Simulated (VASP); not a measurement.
# Ca4Zn7Sb8 (a cell with a defect) in VASP: a series of runs

The runs below take Ca4Zn7Sb8 (a cell with a defect) through single point, with PBE.

Everything below comes from runs of VASP 6.6.1. Logs are shortened: lines on timing, memory, paths and dates and some standing lists are left out, and cuts for length are marked.

### 1 The crystal as given

The cell holds a defect, 19 atoms: a = 8.994 Å, b = 8.994 Å, c = 7.559 Å, α = 90.00°, β = 90.00°, γ = 120.00°.

### 2 Single point, PBE

INCAR reads:

```
SYSTEM = Ca4Zn7Sb8
ALGO = Fast
EDIFF = 1E-7
ENCUT = 520
GGA = PE
ISIF = 2
ISMEAR = 0
LASPH = .True.
LCHARG = .False.
LREAL = Auto
LWAVE = .False.
NBANDS = 97
NELM = 100
PREC = Accurate
SIGMA = 0.1
```

KPOINTS reads:

```
k-points
0
Gamma
  2 2 2
  0 0 0
```

POSCAR reads:

```
Ca4Zn7Sb8
1.0
    8.9944926200      0.0000003600      0.0000000000
   -4.4972460000      7.7894592800      0.0000000000
    0.0000000000      0.0000000000      7.5585330000
Zn Ca Sb
7 4 8
Direct
    0.1676353360      0.3332977099      0.6389222618
    0.3380168901      0.1627714881      0.3635141899
    0.3380040018      0.6741876027      0.3635444867
    0.6735935156      0.3452695060      0.6222804081
    0.8266082870      0.1627736479      0.3633235444
    0.6736549676      0.8274509855      0.6223220829
    1.1556792552      0.8273115440      0.6223408696
    0.0018246644      0.0018288817     -0.0023376229
    0.0018981853      0.4990307876     -0.0023339185
    0.5009813802     -0.0000092664      0.0080752442
    0.4989939363      0.4989538658     -0.0022874809
    0.1675424129      0.3332432774      0.2639116612
    0.3364765866      0.1644075452      0.7405468760
    0.1561131503      0.8275403609      0.2628115800
    0.3365261635      0.6710600429      0.7405565339
    0.6732949267      0.3447256942      0.2628136968
    0.8299121999      0.1645022658      0.7405107578
    0.6732622658      0.8274972018      0.2628287791
    0.8342574746      0.6666372482      0.7525986855
```

Potentials or basis: VASP PAW PBE potentials, release 64 (Zn, Ca_sv, Sb).

Started as:

```console
cat potpaw_PBE.64/Zn/POTCAR potpaw_PBE.64/Ca_sv/POTCAR potpaw_PBE.64/Sb/POTCAR > POTCAR
mpirun -np 1 vasp_std > vasp.out
```

OUTCAR:

```text
SYSTEM = Ca4Zn7Sb8
   EDIFF = 1E-7
   ENCUT = 520
   GGA = PE
   ISIF = 2
   ISMEAR = 0
   LASPH = .True.
   LREAL = Auto
   NELM = 100
   PREC = Accurate

 ion  position               nearest neighbor table
   1  0.168  0.333  0.639-  17 2.74  13 2.74  15 2.74  12 2.83
   2  0.338  0.163  0.364-  14 2.72  16 2.72  12 2.76  13 2.85
   3  0.338  0.674  0.364-  14 2.72  18 2.72  12 2.76  15 2.85
   4  0.674  0.345  0.622-  19 2.69  16 2.72  17 2.78  13 2.78
   5  0.827  0.163  0.363-  16 2.72  18 2.72  12 2.76  17 2.85
   6  0.674  0.827  0.622-  19 2.69  18 2.72  17 2.78  15 2.78
   7  0.156  0.827  0.622-  19 2.69  14 2.72  13 2.78  15 2.78
   8  0.002  0.002  0.998-  19 3.20  17 3.25  13 3.25  14 3.25  18 3.25  12 3.27
   9  0.002  0.499  0.998-  19 3.20  17 3.25  14 3.25  15 3.25  16 3.25  12 3.27
  10  0.501  1.000  0.008-  13 3.26  15 3.26  17 3.26  16 3.30  18 3.30  14 3.31
  11  0.499  0.499  0.998-  19 3.20  13 3.25  15 3.25  16 3.25  18 3.25  12 3.27
  12  0.168  0.333  0.264-   5 2.76   2 2.76   3 2.76   1 2.83  11 3.27   8 3.27   9 3.27
  13  0.336  0.164  0.741-   1 2.74   7 2.78   4 2.78   2 2.85  11 3.25   8 3.25  10 3.26
  14  0.156  0.828  0.263-   7 2.72   2 2.72   3 2.72   9 3.25   8 3.25  10 3.31
  15  0.337  0.671  0.741-   1 2.74   7 2.78   6 2.78   3 2.85  11 3.25   9 3.25  10 3.26
  16  0.673  0.345  0.263-   4 2.72   5 2.72   2 2.72  11 3.25   9 3.25  10 3.30
  17  0.830  0.165  0.741-   1 2.74   6 2.78   4 2.78   5 2.85   9 3.25   8 3.25  10 3.26
  18  0.673  0.827  0.263-   6 2.72   5 2.72   3 2.72  11 3.25   8 3.25  10 3.30
  19  0.834  0.667  0.753-   4 2.69   7 2.69   6 2.69   8 3.20   9 3.20  11 3.20

  LATTYP: Found a hexagonal cell.
 ALAT       =     8.9944926200
 C/A-ratio  =     0.8403512371

  Lattice vectors:

 A1 = (   8.9944926200,   0.0000003600,   0.0000000000)
 A2 = (  -4.4972460000,   7.7894592800,   0.0000000000)
 A3 = (   0.0000000000,   0.0000000000,   7.5585330000)

Analysis of symmetry for initial positions (statically):
=====================================================================
 Subroutine PRICEL returns:
 Original cell was already a primitive cell.

 Routine SETGRP: Setting up the symmetry group for a
 hexagonal supercell.

 Subroutine GETGRP returns: Found  1 space group operations
 (whereof  1 operations were pure point group operations)
 out of a pool of 24 trial point group operations.

The static configuration has the point symmetry C_1 .

Analysis of symmetry for dynamics (positions and initial velocities):
=====================================================================
 Subroutine PRICEL returns:
 Original cell was already a primitive cell.

 Routine SETGRP: Setting up the symmetry group for a
 hexagonal supercell.

 Subroutine GETGRP returns: Found  1 space group operations
 (whereof  1 operations were pure point group operations)
 out of a pool of 24 trial point group operations.

The dynamic configuration has the point symmetry C_1 .

 Subroutine INISYM returns: Found  1 space group operations
 (whereof  1 operations are pure point group operations),
 and found     1 'primitive' translations

----------------------------------------------------------------------------------------

                                     Primitive cell

  volume of cell :     529.5677

  direct lattice vectors                    reciprocal lattice vectors
     8.994492620  0.000000360  0.000000000     0.111179143  0.064189302  0.000000000
    -4.497246000  7.789459280  0.000000000    -0.000000005  0.128378613  0.000000000
     0.000000000  0.000000000  7.558533000     0.000000000  0.000000000  0.132300805

  length of vectors
     8.994492620  8.994492618  7.558533000     0.128378613  0.128378613  0.132300805

  position of ions in fractional coordinates (direct lattice)
     0.167635336  0.333297710  0.638922262
     0.338016890  0.162771488  0.363514190
     0.338004002  0.674187603  0.363544487
     0.673593516  0.345269506  0.622280408
     0.826608287  0.162773648  0.363323544
     0.673654968  0.827450986  0.622322083
[... 11 lines left out ...]
     0.673262266  0.827497202  0.262828779
     0.834257475  0.666637248  0.752598685

  ion indices of the primitive-cell ions
   primitive index   ion index
                 1           1
                 2           2
                 3           3
                 4           4
                 5           5
                 6           6
[... 11 lines left out ...]
                18          18
                19          19

----------------------------------------------------------------------------------------

 KPOINTS: k-points

Automatic generation of k-mesh.
 Grid dimensions read from file:
 generate k-points for:    2    2    2

 Generating k-lattice:

  Cartesian coordinates                     Fractional coordinates (reciprocal lattice)
     0.055589571  0.032094651  0.000000000     0.500000000 -0.000000000  0.000000000
    -0.000000003  0.064189306  0.000000000    -0.000000000  0.500000000  0.000000000
     0.000000000  0.000000000  0.066150402     0.000000000  0.000000000  0.500000000

  Length of vectors
     0.064189306  0.064189306  0.066150402

  Shift w.r.t. Gamma in fractional coordinates (k-lattice)
     0.000000000  0.000000000  0.000000000

 Subroutine IBZKPT returns following result:
 ===========================================

 Found      8 irreducible k-points:

 Following reciprocal coordinates:
            Coordinates               Weight
  0.000000  0.000000  0.000000      1.000000
  0.500000 -0.000000  0.000000      1.000000
  0.000000  0.500000  0.000000      1.000000
  0.500000  0.500000  0.000000      1.000000
  0.000000  0.000000  0.500000      1.000000
  0.500000 -0.000000  0.500000      1.000000
  0.000000  0.500000  0.500000      1.000000
  0.500000  0.500000  0.500000      1.000000
   k-points           NKPTS =      8   k-points in BZ     NKDIM =      8   number of bands    NBANDS=     97
   number of dos      NEDOS =    301   number of ions     NIONS =     19
   total plane-waves  NPLWV = 274400
   dimension x,y,z NGX =    70 NGY =   70 NGZ =   56
   dimension x,y,z NGXF=   140 NGYF=  140 NGZF=  112
   ions per type =               7   4   8
   NGX,Y,Z   is equivalent  to a cutoff of  12.94, 12.94, 12.32 a.u.
   NGXF,Y,Z  is equivalent  to a cutoff of  25.88, 25.88, 24.63 a.u.
 SYSTEM =  Ca4Zn7Sb8
   PREC   = accura    normal or accurate (medium, high low for compatibility)
   ISTART =      0    job   : 0-new  1-cont  2-samecut
   ICHARG =      2    charge: 1-file 2-atom 10-const
   ISPIN  =      1    spin polarized calculation?
   LNONCOLLINEAR =      F non collinear calculations
   LSORBIT =      F    spin-orbit coupling
   LASPH  =      T    aspherical Exc in radial PAW
   ENCUT  =  520.0 eV  38.22 Ry    6.18 a.u.  16.72 16.72 14.05*2*pi/ulx,y,z
   NELM   =    100;   NELMIN=  2; NELMDL= -5     # of ELM steps
   EDIFF  = 0.1E-06   stopping-criterion for ELM
   LREAL  =      T    real-space projection
   EDIFFG = 0.1E-05   stopping-criterion for IOM
   NSW    =      0    number of steps for IOM
   IBRION =     -1    ionic relax: 0-MD 1-quasi-New 2-CG
   NFREE  =      0    steps in history (QN), initial steepest desc. (CG)
   ISIF   =      2    stress and relaxation
   ISYM   =      2    0-nonsym 1-usesym 2-fastsym
   POTIM  = 0.5000    time-step for ionic-motion
   TEBEG  =    0.0;   TEEND  =   0.0 temperature during run
   PSTRESS=    0.0 pullay stress
   NELECT =     164.0000    total number of electrons
   NUPDOWN=      -1.0000    fix difference up-down
   EMIN   =  10.00;   EMAX   =-10.00  energy-range for DOS
   EFERMI =   0.00;   METHOD = LEGACY
   ISMEAR =     0;   SIGMA  =   0.10  broadening in eV -4-tet -1-fermi 0-gaus
   EFERMI_NEDOS =   21; number of points for ismear=-14 and -15
   IALGO  =     68    algorithm
   IMIX   =      4    mixing-type and parameters
     AMIX     =   0.40;   BMIX     =  1.00
     AMIX_MAG =   1.60;   BMIX_MAG =  1.00
  volume/ion in A,a.u.               =      27.87       188.09
  Fermi-wavevector in a.u.,A,eV,Ry     =   1.107598  2.093057 16.691273  1.226774
  Thomas-Fermi vector in A             =   2.244115
   LORBIT       =      0    0 simple, 1 ext, 2 COOP (PROOUT), +10 PAW based schemes
   GGA     = PE    functional components
   LHFCALC =     F    Hartree Fock is set to
   AEXX    =    0.0000 exact exchange contribution
   IVDW    =     0    specifies the selected vdW correction
   LEPSILON=     F    determine dielectric tensor
   LRPA    =     F    only Hartree local field effects (RPA)
 non-spin polarized calculation
 RMM-DIIS sequential band-by-band and
 Gauss-broadening in eV      SIGMA  =   0.10
  energy-cutoff  :      520.00
  volume of cell :      529.57
 maximum number of plane-waves:     14332
 NGX is ok and might be reduce to    70
   NGX = 33   NGY = 33   NGZ = 29

 number of electron     163.9999982 magnetization

 Free energy of the ion-electron system (eV)
  ---------------------------------------------------
  ext. energy  EPLUGINS =         0.00000000
  ---------------------------------------------------
  free energy    TOTEN  =       -56.17804347 eV

  energy without entropy =      -56.12445900  energy(sigma->0) =      -56.15125124

 E-fermi :   3.5805     XC(G=0):  -9.1524

 val. band max:        3.5268557506   @ k =   0.0000   0.5000   0.5000
 cond. band min:       3.6125839282   @ k =   0.5000  -0.0000   0.0000
 fundamental gap:      0.0857281776
 Fermi energy:         3.5804872808

 k-point     1 :       0.0000    0.0000    0.0000
  band No.  band energies     occupation
      1     -37.5361      2.00000
      2     -37.5350      2.00000
      3     -37.5350      2.00000
      4     -37.4956      2.00000
      5     -18.5809      2.00000
      6     -18.5748      2.00000
[... 86 lines left out ...]
     93       6.3267      0.00000
     94       6.3586      0.00000

 k-point     2 :       0.5000   -0.0000    0.0000
  band No.  band energies     occupation
      1     -37.5357      2.00000
      2     -37.5353      2.00000
      3     -37.5350      2.00000
      4     -37.4956      2.00000
      5     -18.5787      2.00000
      6     -18.5768      2.00000
[... 86 lines left out ...]
     93       6.7253      0.00000
     94       6.8184      0.00000

 k-point     3 :       0.0000    0.5000    0.0000
  band No.  band energies     occupation
      1     -37.5357      2.00000
      2     -37.5354      2.00000
      3     -37.5350      2.00000
      4     -37.4956      2.00000
      5     -18.5787      2.00000
      6     -18.5768      2.00000
[... 86 lines left out ...]
     93       6.7727      0.00000
     94       6.8063      0.00000

 k-point     4 :       0.5000    0.5000    0.0000
  band No.  band energies     occupation
      1     -37.5357      2.00000
      2     -37.5353      2.00000
      3     -37.5350      2.00000
      4     -37.4956      2.00000
      5     -18.5787      2.00000
      6     -18.5767      2.00000
[... 86 lines left out ...]
     93       6.7412      0.00000
     94       6.7803      0.00000

 k-point     5 :       0.0000    0.0000    0.5000
  band No.  band energies     occupation
      1     -37.5361      2.00000
      2     -37.5350      2.00000
      3     -37.5350      2.00000
      4     -37.4956      2.00000
      5     -18.5810      2.00000
      6     -18.5748      2.00000
[... 86 lines left out ...]
     93       5.6923      0.00000
     94       5.9790      0.00000

 k-point     6 :       0.5000   -0.0000    0.5000
  band No.  band energies     occupation
      1     -37.5357      2.00000
      2     -37.5353      2.00000
      3     -37.5350      2.00000
      4     -37.4956      2.00000
      5     -18.5787      2.00000
      6     -18.5768      2.00000
[... 86 lines left out ...]
     93       6.7741      0.00000
     94       6.8893      0.00000

 k-point     7 :       0.0000    0.5000    0.5000
  band No.  band energies     occupation
      1     -37.5357      2.00000
      2     -37.5354      2.00000
      3     -37.5350      2.00000
      4     -37.4956      2.00000
      5     -18.5787      2.00000
      6     -18.5768      2.00000
[... 86 lines left out ...]
     93       6.7687      0.00000
     94       6.8988      0.00000

 k-point     8 :       0.5000    0.5000    0.5000
  band No.  band energies     occupation
      1     -37.5357      2.00000
      2     -37.5353      2.00000
      3     -37.5350      2.00000
      4     -37.4956      2.00000
      5     -18.5788      2.00000
      6     -18.5768      2.00000
[... 86 lines left out ...]
     93       6.7739      0.00000
     94       6.9207      0.00000
 [bands above 94 left out]

------------------------ aborting loop because EDIFF is reached ----------------------------------------

  FORCE on cell =-STRESS in cart. coord.  units (eV):
  Direction    XX          YY          ZZ          XY          YZ          ZX
  --------------------------------------------------------------------------------------
  -------------------------------------------------------------------------------------
  Total       -4.1946124     -4.1840404     -3.4969099      0.0000205      0.0033892      0.0029629
  in kB      -12.6905638    -12.6585786    -10.5797040      0.0000619      0.0102538      0.0089641
  external PRESSURE =     -11.9762821 kB  Pullay stress =       0.0000000 kB

 VOLUME and BASIS-vectors are now :
 -----------------------------------------------------------------------------
  energy-cutoff  :      520.00
  volume of cell :      529.57
      direct lattice vectors                 reciprocal lattice vectors
     8.994492620  0.000000360  0.000000000     0.111179143  0.064189302  0.000000000
    -4.497246000  7.789459280  0.000000000    -0.000000005  0.128378613  0.000000000
     0.000000000  0.000000000  7.558533000     0.000000000  0.000000000  0.132300805

 POSITION                                       TOTAL-FORCE (eV/Angst)
 -----------------------------------------------------------------------------------
      0.00887      2.59621      4.82932         0.000467      0.000371     -0.000069
      2.30827      1.26790      2.74763         0.000141      0.000761     -0.001231
      0.00819      5.25156      2.74786        -0.000158     -0.000409     -0.001337
      4.50587      2.68946      4.70353        -0.000052     -0.000819      0.003281
      6.70289      1.26792      2.74619         0.000762      0.000730      0.000406
      2.33793      6.44540      4.70384         0.000297     -0.000722      0.003021
[... 11 lines left out ...]
      2.33419      6.44576      1.98660         0.014862     -0.010275     -0.005511
      4.50569      5.19274      5.68854         0.000670      0.000746     -0.001393
 -----------------------------------------------------------------------------------
    total drift:                               -0.006274     -0.001063      0.021758

  FREE ENERGIE OF THE ION-ELECTRON SYSTEM (eV)
  ---------------------------------------------------
  free  energy   TOTEN  =       -56.1780434735 eV

  energy  without entropy=      -56.1244590048  energy(sigma->0) =      -56.15125124
```

Run time: 23 min. Hardware: 1 thread of Intel Xeon Platinum 8375C at 2.90GHz (Ice Lake), shared host; peak memory 0.74 GiB.

What came out:

```
Free energy            : -56.1780 eV
Pressure               : -1.2 GPa
Largest force          : 0.020 eV/Å
Band gap on the k mesh : none (metal or under the smearing width)
```

Forces on the atoms (eV/Å):
```
Zn   0.000  0.000  0.000
Zn   0.000  0.001 -0.001
Zn   0.000  0.000 -0.001
Zn   0.000 -0.001  0.003
Zn   0.001  0.001  0.000
Zn   0.000 -0.001  0.003
Zn   0.001  0.000  0.003
Ca   0.001 -0.003  0.004
Ca  -0.002  0.001  0.004
Ca   0.000  0.000 -0.001
Ca   0.003  0.002  0.004
Sb  -0.002  0.002 -0.012
Sb   0.002 -0.004  0.006
Sb  -0.014 -0.010 -0.007
Sb  -0.004  0.001  0.002
Sb   0.003  0.019 -0.005
Sb  -0.003  0.001  0.004
Sb   0.015 -0.010 -0.006
Sb   0.001  0.001 -0.001
```

Stress tensor (GPa, compression positive):
```
-1.27  0.00  0.00
 0.00 -1.27  0.00
 0.00  0.00 -1.06
```

Caveat: the k mesh is coarse (spacing up to 0.42 Å⁻¹), so the values aren't converged. Spin-orbit coupling is left out, which matters for the levels of Sb.

### 3 Single point, PBE

INCAR reads:

```
PREC = Accurate
ENCUT = 520
EDIFF = 1E-7
ISMEAR = 0
SIGMA = 0.1
LREAL = Auto
LASPH = T
NELM = 100
ALGO = Fast
ISIF = 2
LWAVE = F
LCHARG = T
GGA = PE
LELF = T
LVHAR = T
NBANDS = 97
```

KPOINTS reads:

```
Automatic mesh
0
Gamma
  2 2 2
```

POSCAR reads:

```
Ca4Zn7Sb8
1.0
    8.9944926200      0.0000003600      0.0000000000
   -4.4972460000      7.7894592800      0.0000000000
    0.0000000000      0.0000000000      7.5585330000
Zn Ca Sb
7 4 8
Direct
    0.1773177766      0.3381492658      0.6467393871
    0.3421288091      0.1612024444      0.3678154213
    0.3421286508      0.6799013496      0.3678170089
    0.6614053450      0.3386142307      0.6272436728
    0.8259169561      0.1624447420      0.3568835381
    0.6614094593      0.8217803742      0.6272422175
    1.0586669792      0.7788095939      0.5416307635
    0.0005679544      0.0102768365     -0.0000570216
    0.0005670100      0.4892696480     -0.0000564924
    0.5170695453      0.0080251801      0.0049651169
    0.4849581579      0.4919669887     -0.0023300818
    0.1709734518      0.3349751048      0.2710688701
    0.3258762372      0.1476697985      0.7357340373
    0.1734257067      0.8362018086      0.2256955153
    0.3258753218      0.6771878115      0.7357331112
    0.6750656898      0.3498352914      0.2639354753
    0.8317739362      0.1653775512      0.7315169491
    0.6750644852      0.8242060875      0.2639321678
    0.8195461958      0.6592648501      0.7714355418
```

Potentials or basis: VASP PAW PBE potentials, release 64 (Zn, Ca_sv, Sb).

Started as:

```console
cat potpaw_PBE.64/Zn/POTCAR potpaw_PBE.64/Ca_sv/POTCAR potpaw_PBE.64/Sb/POTCAR > POTCAR
mpirun -np 1 vasp_std > vasp.out
```

Run time: 39 min. Hardware: 1 thread of Intel Xeon Platinum 8488C (Sapphire Rapids), shared host; peak memory 0.75 GiB.

The run converged. Its results:

```
Free energy            : -55.7978 eV
Pressure               : -0.9 GPa
Largest force          : 0.443 eV/Å
Band gap on the k mesh : none (metal or under the smearing width)
```

Forces on the atoms (eV/Å):
```
Zn  -0.019 -0.011  0.019
Zn  -0.018 -0.015 -0.034
Zn  -0.023 -0.009 -0.034
Zn   0.002 -0.005 -0.025
Zn   0.000  0.000 -0.021
Zn  -0.002  0.004 -0.025
Zn   0.316  0.183  0.251
Ca  -0.015 -0.015 -0.014
Ca  -0.021 -0.005 -0.014
Ca  -0.033 -0.019  0.009
Ca  -0.002 -0.001 -0.013
Sb  -0.026 -0.017 -0.007
Sb  -0.024 -0.031 -0.006
Sb  -0.047 -0.025 -0.025
Sb  -0.040 -0.005 -0.005
Sb  -0.005  0.001 -0.017
Sb  -0.005 -0.003  0.001
Sb  -0.002 -0.004 -0.020
Sb  -0.037 -0.023 -0.020
```

Stress tensor (GPa, compression positive):
```
-0.57  0.51 -0.40
 0.51 -1.15 -0.23
-0.40 -0.23 -0.95
```

Levels at points of the mesh, in eV from the Fermi level:
```
           k point  band 78  band 79  band 80  band 81  band 82  band 83  band 84  band 85  band 86  band 87
(0.00, 0.00, 0.00)    -0.56    -0.49    -0.23     0.49     0.52     0.69     0.79     0.99     0.99     1.55
(0.50, 0.00, 0.00)    -0.98    -0.84    -0.32    -0.23    -0.02     0.08     1.54     1.71     2.29     2.41
(0.00, 0.50, 0.00)    -0.85    -0.75    -0.36    -0.33    -0.16     0.02     1.45     1.72     2.36     2.52
(0.50, 0.50, 0.00)    -0.85    -0.75    -0.36    -0.33    -0.16     0.02     1.45     1.72     2.36     2.52
(0.00, 0.00, 0.50)    -0.43    -0.40    -0.08    -0.03     0.02     0.22     0.81     1.45     1.50     1.58
(0.50, 0.00, 0.50)    -0.86    -0.83    -0.72    -0.60    -0.21    -0.03     1.48     1.55     1.66     1.94
(0.00, 0.50, 0.50)    -0.94    -0.74    -0.63    -0.47    -0.23    -0.15     1.50     1.58     1.64     1.95
(0.50, 0.50, 0.50)    -0.94    -0.74    -0.63    -0.47    -0.23    -0.15     1.50     1.58     1.64     1.95
```

Caveat: the k mesh is coarse (spacing up to 0.42 Å⁻¹), so the values aren't converged. Spin-orbit coupling is left out, which matters for the levels of Sb.

(Part 1 of 2 ends here.)
